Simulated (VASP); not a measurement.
The system is CoO.

```
Co O
1.0
     0.00000    2.13150    2.13150
     2.13150    0.00000    2.13150
     2.13150    2.13150    0.00000
Co O
1 1
Direct
  0.00000 0.00000 0.00000
  0.50000 0.50000 0.50000
```

Base run:

- Program: VASP 6.6.1
- Functional: PBEsol
- Potentials or basis: VASP PAW PBE potentials, release 64 (Co, O)
- Cutoff: 520 eV
- k mesh: 8 × 8 × 8
- Occupations: gaussian, width 0.05 eV
- Spin: no spin polarisation
- Hubbard terms: Co d U = 7 eV

Its results: band gap on the k mesh none (metal or under the smearing width); pressure -29.9 GPa.

Problem. The run is repeated on the same cell with these changes: spin from no spin polarisation to collinear spin, random start; further incar settings from ALGO = Fast; EDIFF = 1e-06; NBANDS = 14 to ALGO = Fast; EDIFF = 1e-06. What comes out?

Solution. Band gap on the k mesh none (metal or under the smearing width); pressure -12.1 GPa; net moment 3.00 μB per cell; site moments Co +2.82; O +0.21 μB.

Caveats: the PAW data sets were made with another functional, which shifts forces and pressure a little; the pressure on the cell as given is tens of GPa (some runs); an odd number of electrons without spin polarisation forces a metal (some runs); a magnetic or distorted state may lie lower (some runs); U without spin polarisation on a metal has little footing (some runs); a cell with one magnetic atom can't hold antiferromagnetic order, which such compounds often take (some runs).

Timing: of two timed runs behind this (PBEsol+U single point; inputs of 2 atoms), the shorter took 4.1 s of wall time and the longer 7.6 s, on one MPI rank of Intel Xeon 6975P-C (Granite Rapids). Launch command: `mpirun -np 1 vasp_std > vasp.out`. The hosts were shared with other jobs.
